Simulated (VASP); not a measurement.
# WCl6: molecular dynamics, part 2 of 3

Aim: follow WCl6 in time and read averages from the run. The start is a cell from a database of measured crystal structures.

VASP 6.6.1; PBEsol, no spin polarisation; plane waves and PAW (W, Cl).

So far. Step 2 (Relax the host): The run ended after 8 ionic steps, 0.217 eV below its first step, once forces and stress met EDIFFG = -0.02.

The database entry behind the starting cell is an old determination (1943), so it need not match the best structure at ambient conditions.

**3. Molecular dynamics**

System of this step: WCl6. It takes space group R-3 (No. 148, trigonal). The conventional cell has a = 6.223 Å, b = 6.223 Å, c = 16.591 Å, α = 90.00°, β = 90.00°, γ = 120.00°. Nearest to W lie 6 Cl at 2.29 Å. Cl has 1 W at 2.29 Å nearest. Farther neighbours and most contacts between anions are not listed.

Few k-points, a looser threshold and, at fixed cell, a modest cutoff make many steps affordable, at some cost in the accuracy of forces and more in that of pressure. The electronic smearing is set to the highest ionic temperature of the stage, and to no less than 300 K.

File INCAR:

```
SYSTEM = WCl6
PREC = Normal
ENCUT = 230
EDIFF = 1E-04
NELM = 120
ISMEAR = -1
SIGMA = 0.0259
LREAL = Auto
ALGO = VeryFast
GGA = PS
LASPH = .TRUE.
LWAVE = .FALSE.
LCHARG = .FALSE.
NCORE = 4
IBRION = 0
NSW = 250
POTIM = 2
TEBEG = 100
TEEND = 100
ISYM = 0
ISIF = 2
NELMIN = 4
MAXMIX = 40
NBLOCK = 1
RANDOM_SEED = 563636 0 0
NWRITE = 1
MDALGO = 5
CSVR_PERIOD = 20
```

File POSCAR:

```
WCl6
1.0
   -6.2228592381     -3.5927694578      5.5303611498
    6.2228592395     -3.5927694554      5.5303611498
   -0.0000000013      7.1855389132      5.5303611498
W Cl
4 24
Direct
    0.0000000000      0.0000000000      0.0000000000
    0.5000000000      0.5000000000      0.0000000000
    0.5000000000      0.0000000000      0.5000000000
    0.0000000000      0.5000000000      0.5000000000
    0.4205725535      0.7703519602      0.5703248431
    0.9205725535      0.2703519602      0.5703248431
    0.9205725536      0.7703519602      0.0703248431
    0.4205725535      0.2703519602      0.0703248431
    0.7703519601      0.5703248431      0.4205725535
    0.2703519602      0.0703248431      0.4205725535
    0.2703519602      0.5703248431      0.9205725535
    0.7703519602      0.0703248431      0.9205725535
    0.5703248431      0.4205725536      0.7703519601
    0.0703248431      0.9205725536      0.7703519601
    0.0703248431      0.4205725536      0.2703519601
    0.5703248431      0.9205725536      0.2703519601
    0.5794274464      0.2296480399      0.4296751569
    0.0794274465      0.7296480399      0.4296751569
    0.0794274464      0.2296480399      0.9296751569
    0.5794274465      0.7296480399      0.9296751569
    0.2296480399      0.4296751569      0.5794274464
    0.7296480398      0.9296751569      0.5794274464
    0.7296480399      0.4296751569      0.0794274464
    0.2296480398      0.9296751569      0.0794274465
    0.4296751569      0.5794274464      0.2296480398
    0.9296751569      0.0794274465      0.2296480398
    0.9296751569      0.5794274465      0.7296480398
    0.4296751569      0.0794274465      0.7296480398
```

File KPOINTS:

```
Automatic mesh
0
Gamma
1 1 1
0 0 0
```

Potentials, in the order of the species: W and Cl (PBE family, release 64).

Started as:

```sh
> mpirun -np 4 vasp_gam
```

The log of the run:

```text
[banner, memory and clock lines left out]
running    4 mpi-ranks, on    1 nodes
 distrk:  each k-point on    4 cores,    1 groups
 distr:  one band on    4 cores,    1 groups

 POSCAR found type information on POSCAR W Cl
 POSCAR found :  2 types and      28 ions
 [... a notice as in an earlier step ...]

 LDA part: xc-table for (Slater+PW92), standard interpolation
 POSCAR, INCAR and KPOINTS ok, starting setup
 FFT: planning ... GRIDC
 FFT: planning ... GRID_SOFT
 FFT: planning ... GRID
 WAVECAR not read
 prediction of wavefunctions initialized - no I/O
 entering main loop
       N       E                     dE             d eps       ncg     rms          rms(c)
RMM:   1     0.242147468774E+04    0.24215E+04   -0.46176E+04   115   0.697E+02
RMM:   2     0.927721337520E+03   -0.14938E+04   -0.15912E+04   115   0.228E+02
RMM:   3     0.415178208971E+03   -0.51254E+03   -0.62217E+03   115   0.153E+02
RMM:   4     0.160530257826E+03   -0.25465E+03   -0.26290E+03   115   0.110E+02
RMM:   5     0.262917357704E+02   -0.13424E+03   -0.12222E+03   115   0.690E+01
RMM:   6    -0.464883888424E+02   -0.72780E+02   -0.60548E+02   115   0.493E+01
RMM:   7    -0.909398536453E+02   -0.44451E+02   -0.35620E+02   115   0.319E+01
RMM:   8    -0.117910119611E+03   -0.26970E+02   -0.20823E+02   115   0.237E+01
RMM:   9    -0.141836509733E+03   -0.23926E+02   -0.22175E+02   266   0.155E+01
RMM:  10    -0.144031428875E+03   -0.21949E+01   -0.21332E+01   267   0.494E+00
RMM:  11    -0.144156372622E+03   -0.12494E+00   -0.12252E+00   277   0.167E+00
RMM:  12    -0.144173727919E+03   -0.17355E-01   -0.18012E-01   273   0.523E-01    0.668E+01
RMM:  13    -0.127999651540E+03    0.16174E+02   -0.75942E+01   409   0.137E+01    0.322E+01
RMM:  14    -0.125902578161E+03    0.20971E+01   -0.10683E+01   344   0.538E+00    0.178E+01
RMM:  15    -0.125283828706E+03    0.61875E+00   -0.26365E+00   273   0.298E+00    0.216E+00
RMM:  16    -0.125196600343E+03    0.87228E-01   -0.22308E-01   231   0.101E+00    0.131E+00
RMM:  17    -0.125194261289E+03    0.23391E-02   -0.35214E-02   232   0.465E-01    0.494E-01
RMM:  18    -0.125193180528E+03    0.10808E-02   -0.69875E-03   242   0.206E-01    0.104E-01
RMM:  19    -0.125193265199E+03   -0.84671E-04   -0.12913E-03   232   0.860E-02    0.808E-02
RMM:  20    -0.125193297286E+03   -0.32087E-04   -0.31006E-04   156   0.369E-02
      1 T=   103. E= -.12483229E+03 F= -.12519330E+03 E0= -.12519330E+03  EK= 0.36101E+00 SP= 0.00E+00 SK= 0.00E+00
 bond charge predicted
       N       E                     dE             d eps       ncg     rms          rms(c)
RMM:   1    -0.125175527962E+03    0.17737E-01   -0.12747E+00   230   0.240E+00    0.460E-01
RMM:   2    -0.125187972596E+03   -0.12445E-01   -0.18263E-01   230   0.117E+00    0.156E-01
RMM:   3    -0.125191376089E+03   -0.34035E-02   -0.34717E-02   230   0.417E-01    0.162E-01
RMM:   4    -0.125191837701E+03   -0.46161E-03   -0.83960E-03   222   0.210E-01    0.156E-01
RMM:   5    -0.125191171809E+03    0.66589E-03   -0.12227E-03   212   0.789E-02    0.895E-02
RMM:   6    -0.125191492555E+03   -0.32075E-03   -0.52986E-03   230   0.136E-01    0.997E-02
RMM:   7    -0.125191069767E+03    0.42279E-03   -0.97016E-04   206   0.757E-02    0.264E-02
RMM:   8    -0.125191106112E+03   -0.36346E-04   -0.74951E-04   206   0.517E-02
      2 T=   102. E= -.12483577E+03 F= -.12519111E+03 E0= -.12519111E+03  EK= 0.35534E+00 SP= 0.00E+00 SK= 0.00E+00
[... from here on, the cycles between the ionic steps are left out ...]
      5 T=    80. E= -.12488604E+03 F= -.12516389E+03 E0= -.12516389E+03  EK= 0.27785E+00 SP= 0.00E+00 SK= 0.00E+00
      9 T=    78. E= -.12483205E+03 F= -.12510254E+03 E0= -.12510254E+03  EK= 0.27049E+00 SP= 0.00E+00 SK= 0.00E+00
     13 T=    85. E= -.12474214E+03 F= -.12503952E+03 E0= -.12503952E+03  EK= 0.29738E+00 SP= 0.00E+00 SK= 0.00E+00
     17 T=    87. E= -.12469599E+03 F= -.12499801E+03 E0= -.12499801E+03  EK= 0.30202E+00 SP= 0.00E+00 SK= 0.00E+00
     21 T=    84. E= -.12467800E+03 F= -.12497082E+03 E0= -.12497082E+03  EK= 0.29282E+00 SP= 0.00E+00 SK= 0.00E+00
     25 T=    79. E= -.12466507E+03 F= -.12494229E+03 E0= -.12494229E+03  EK= 0.27722E+00 SP= 0.00E+00 SK= 0.00E+00
     29 T=    83. E= -.12462389E+03 F= -.12491337E+03 E0= -.12491337E+03  EK= 0.28948E+00 SP= 0.00E+00 SK= 0.00E+00
     33 T=    76. E= -.12463934E+03 F= -.12490350E+03 E0= -.12490350E+03  EK= 0.26417E+00 SP= 0.00E+00 SK= 0.00E+00
     37 T=    89. E= -.12461764E+03 F= -.12492893E+03 E0= -.12492893E+03  EK= 0.31130E+00 SP= 0.00E+00 SK= 0.00E+00
     41 T=   115. E= -.12457455E+03 F= -.12497590E+03 E0= -.12497590E+03  EK= 0.40135E+00 SP= 0.00E+00 SK= 0.00E+00
     45 T=   107. E= -.12463292E+03 F= -.12500715E+03 E0= -.12500715E+03  EK= 0.37423E+00 SP= 0.00E+00 SK= 0.00E+00
     49 T=   111. E= -.12461498E+03 F= -.12500175E+03 E0= -.12500175E+03  EK= 0.38677E+00 SP= 0.00E+00 SK= 0.00E+00
     53 T=   107. E= -.12458846E+03 F= -.12496186E+03 E0= -.12496186E+03  EK= 0.37339E+00 SP= 0.00E+00 SK= 0.00E+00
     57 T=    97. E= -.12456516E+03 F= -.12490212E+03 E0= -.12490212E+03  EK= 0.33697E+00 SP= 0.00E+00 SK= 0.00E+00
     61 T=   104. E= -.12447515E+03 F= -.12483969E+03 E0= -.12483969E+03  EK= 0.36454E+00 SP= 0.00E+00 SK= 0.00E+00
     65 T=    91. E= -.12447073E+03 F= -.12478858E+03 E0= -.12478858E+03  EK= 0.31785E+00 SP= 0.00E+00 SK= 0.00E+00
     69 T=    94. E= -.12444033E+03 F= -.12476766E+03 E0= -.12476766E+03  EK= 0.32733E+00 SP= 0.00E+00 SK= 0.00E+00
     73 T=   113. E= -.12438073E+03 F= -.12477541E+03 E0= -.12477541E+03  EK= 0.39469E+00 SP= 0.00E+00 SK= 0.00E+00
     77 T=   102. E= -.12443335E+03 F= -.12478989E+03 E0= -.12478989E+03  EK= 0.35654E+00 SP= 0.00E+00 SK= 0.00E+00
     81 T=    91. E= -.12448006E+03 F= -.12479697E+03 E0= -.12479697E+03  EK= 0.31691E+00 SP= 0.00E+00 SK= 0.00E+00
     85 T=    93. E= -.12447445E+03 F= -.12479761E+03 E0= -.12479761E+03  EK= 0.32315E+00 SP= 0.00E+00 SK= 0.00E+00
     89 T=   124. E= -.12437013E+03 F= -.12480188E+03 E0= -.12480188E+03  EK= 0.43175E+00 SP= 0.00E+00 SK= 0.00E+00
     93 T=   127. E= -.12436845E+03 F= -.12481004E+03 E0= -.12481004E+03  EK= 0.44159E+00 SP= 0.00E+00 SK= 0.00E+00
     97 T=   123. E= -.12438712E+03 F= -.12481509E+03 E0= -.12481509E+03  EK= 0.42798E+00 SP= 0.00E+00 SK= 0.00E+00
    101 T=   121. E= -.12438197E+03 F= -.12480442E+03 E0= -.12480442E+03  EK= 0.42245E+00 SP= 0.00E+00 SK= 0.00E+00
    105 T=   100. E= -.12442745E+03 F= -.12477679E+03 E0= -.12477679E+03  EK= 0.34934E+00 SP= 0.00E+00 SK= 0.00E+00
    109 T=    99. E= -.12440506E+03 F= -.12475032E+03 E0= -.12475032E+03  EK= 0.34527E+00 SP= 0.00E+00 SK= 0.00E+00
    113 T=    77. E= -.12447557E+03 F= -.12474416E+03 E0= -.12474416E+03  EK= 0.26858E+00 SP= 0.00E+00 SK= 0.00E+00
    117 T=    97. E= -.12442514E+03 F= -.12476447E+03 E0= -.12476447E+03  EK= 0.33933E+00 SP= 0.00E+00 SK= 0.00E+00
    121 T=   102. E= -.12443121E+03 F= -.12478674E+03 E0= -.12478674E+03  EK= 0.35552E+00 SP= 0.00E+00 SK= 0.00E+00
    125 T=    90. E= -.12447657E+03 F= -.12478929E+03 E0= -.12478929E+03  EK= 0.31273E+00 SP= 0.00E+00 SK= 0.00E+00
    129 T=    86. E= -.12446713E+03 F= -.12476612E+03 E0= -.12476612E+03  EK= 0.29899E+00 SP= 0.00E+00 SK= 0.00E+00
    133 T=    73. E= -.12447317E+03 F= -.12472627E+03 E0= -.12472627E+03  EK= 0.25310E+00 SP= 0.00E+00 SK= 0.00E+00
    137 T=    61. E= -.12448917E+03 F= -.12470239E+03 E0= -.12470239E+03  EK= 0.21322E+00 SP= 0.00E+00 SK= 0.00E+00
    141 T=    68. E= -.12446397E+03 F= -.12470302E+03 E0= -.12470302E+03  EK= 0.23905E+00 SP= 0.00E+00 SK= 0.00E+00
    145 T=    92. E= -.12438301E+03 F= -.12470511E+03 E0= -.12470511E+03  EK= 0.32210E+00 SP= 0.00E+00 SK= 0.00E+00
    149 T=    81. E= -.12440729E+03 F= -.12469070E+03 E0= -.12469070E+03  EK= 0.28341E+00 SP= 0.00E+00 SK= 0.00E+00
    153 T=    78. E= -.12441163E+03 F= -.12468380E+03 E0= -.12468380E+03  EK= 0.27217E+00 SP= 0.00E+00 SK= 0.00E+00
    157 T=    86. E= -.12441875E+03 F= -.12471831E+03 E0= -.12471831E+03  EK= 0.29955E+00 SP= 0.00E+00 SK= 0.00E+00
    161 T=   101. E= -.12443995E+03 F= -.12479128E+03 E0= -.12479128E+03  EK= 0.35133E+00 SP= 0.00E+00 SK= 0.00E+00
    165 T=   133. E= -.12439667E+03 F= -.12486219E+03 E0= -.12486219E+03  EK= 0.46552E+00 SP= 0.00E+00 SK= 0.00E+00
    169 T=   129. E= -.12444045E+03 F= -.12489023E+03 E0= -.12489023E+03  EK= 0.44978E+00 SP= 0.00E+00 SK= 0.00E+00
    173 T=   142. E= -.12437380E+03 F= -.12487100E+03 E0= -.12487100E+03  EK= 0.49720E+00 SP= 0.00E+00 SK= 0.00E+00
    177 T=   109. E= -.12445552E+03 F= -.12483453E+03 E0= -.12483453E+03  EK= 0.37901E+00 SP= 0.00E+00 SK= 0.00E+00
    181 T=   108. E= -.12444052E+03 F= -.12481740E+03 E0= -.12481740E+03  EK= 0.37689E+00 SP= 0.00E+00 SK= 0.00E+00
    185 T=    96. E= -.12447883E+03 F= -.12481322E+03 E0= -.12481322E+03  EK= 0.33439E+00 SP= 0.00E+00 SK= 0.00E+00
    189 T=    97. E= -.12446170E+03 F= -.12480154E+03 E0= -.12480154E+03  EK= 0.33984E+00 SP= 0.00E+00 SK= 0.00E+00
    193 T=    80. E= -.12450591E+03 F= -.12478378E+03 E0= -.12478378E+03  EK= 0.27787E+00 SP= 0.00E+00 SK= 0.00E+00
    197 T=   116. E= -.12437750E+03 F= -.12478369E+03 E0= -.12478369E+03  EK= 0.40619E+00 SP= 0.00E+00 SK= 0.00E+00
    201 T=   128. E= -.12436174E+03 F= -.12480761E+03 E0= -.12480761E+03  EK= 0.44587E+00 SP= 0.00E+00 SK= 0.00E+00
    205 T=   112. E= -.12445461E+03 F= -.12484496E+03 E0= -.12484496E+03  EK= 0.39036E+00 SP= 0.00E+00 SK= 0.00E+00
    209 T=   105. E= -.12451681E+03 F= -.12488240E+03 E0= -.12488240E+03  EK= 0.36559E+00 SP= 0.00E+00 SK= 0.00E+00
    213 T=   115. E= -.12451112E+03 F= -.12491260E+03 E0= -.12491260E+03  EK= 0.40148E+00 SP= 0.00E+00 SK= 0.00E+00
    217 T=   116. E= -.12452395E+03 F= -.12493043E+03 E0= -.12493043E+03  EK= 0.40648E+00 SP= 0.00E+00 SK= 0.00E+00
    221 T=    97. E= -.12459425E+03 F= -.12493288E+03 E0= -.12493288E+03  EK= 0.33864E+00 SP= 0.00E+00 SK= 0.00E+00
    225 T=    94. E= -.12459798E+03 F= -.12492445E+03 E0= -.12492445E+03  EK= 0.32647E+00 SP= 0.00E+00 SK= 0.00E+00
    229 T=    90. E= -.12459473E+03 F= -.12490910E+03 E0= -.12490910E+03  EK= 0.31437E+00 SP= 0.00E+00 SK= 0.00E+00
    233 T=   101. E= -.12454137E+03 F= -.12489224E+03 E0= -.12489224E+03  EK= 0.35087E+00 SP= 0.00E+00 SK= 0.00E+00
    237 T=    70. E= -.12463326E+03 F= -.12487927E+03 E0= -.12487927E+03  EK= 0.24602E+00 SP= 0.00E+00 SK= 0.00E+00
    241 T=    80. E= -.12459819E+03 F= -.12487728E+03 E0= -.12487728E+03  EK= 0.27909E+00 SP= 0.00E+00 SK= 0.00E+00
    245 T=    98. E= -.12453546E+03 F= -.12487822E+03 E0= -.12487822E+03  EK= 0.34276E+00 SP= 0.00E+00 SK= 0.00E+00
    249 T=   110. E= -.12448754E+03 F= -.12487099E+03 E0= -.12487099E+03  EK= 0.38345E+00 SP= 0.00E+00 SK= 0.00E+00
Information: wavefunction orthogonal band  113  0.8965
 bond charge predicted
 prediction of wavefunctions
       N       E                     dE             d eps       ncg     rms          rms(c)
RMM:   1    -0.124867776704E+03    0.32128E-02   -0.33949E-03   244   0.774E-02    0.166E-02
RMM:   2    -0.124867819062E+03   -0.42358E-04   -0.46839E-04   155   0.390E-02    0.106E-02
RMM:   3    -0.124867823750E+03   -0.46874E-05   -0.63433E-05   125   0.167E-02    0.764E-03
RMM:   4    -0.124867826183E+03   -0.24330E-05   -0.25027E-05    96   0.105E-02
    250 T=   101. E= -.12451429E+03 F= -.12486783E+03 E0= -.12486783E+03  EK= 0.35354E+00 SP= 0.00E+00 SK= 0.00E+00
 bond charge predicted
 prediction of wavefunctions
 wavefunctions rotated
```

Wall time 7.3 min (4 MPI ranks of Intel Xeon Platinum 8488C (Sapphire Rapids), shared host); peak memory 0.55 GiB.

(Continued in part 3 of 3.)

[Lines on the potential files, build, host, timing and source positions are cut from VASP's logs without a mark.]

[Logs are printed without paths, hosts, clocks, repeated set-up lines and the standing remarks that a program may print on its own settings, such as how far it seeks lower states.]

[Hosts, paths, dates, database ids (printed as entryN), source tags and the programs' standing remarks are cut or masked in the printed files.]

[Runs that stopped without an error message from VASP are left out.]
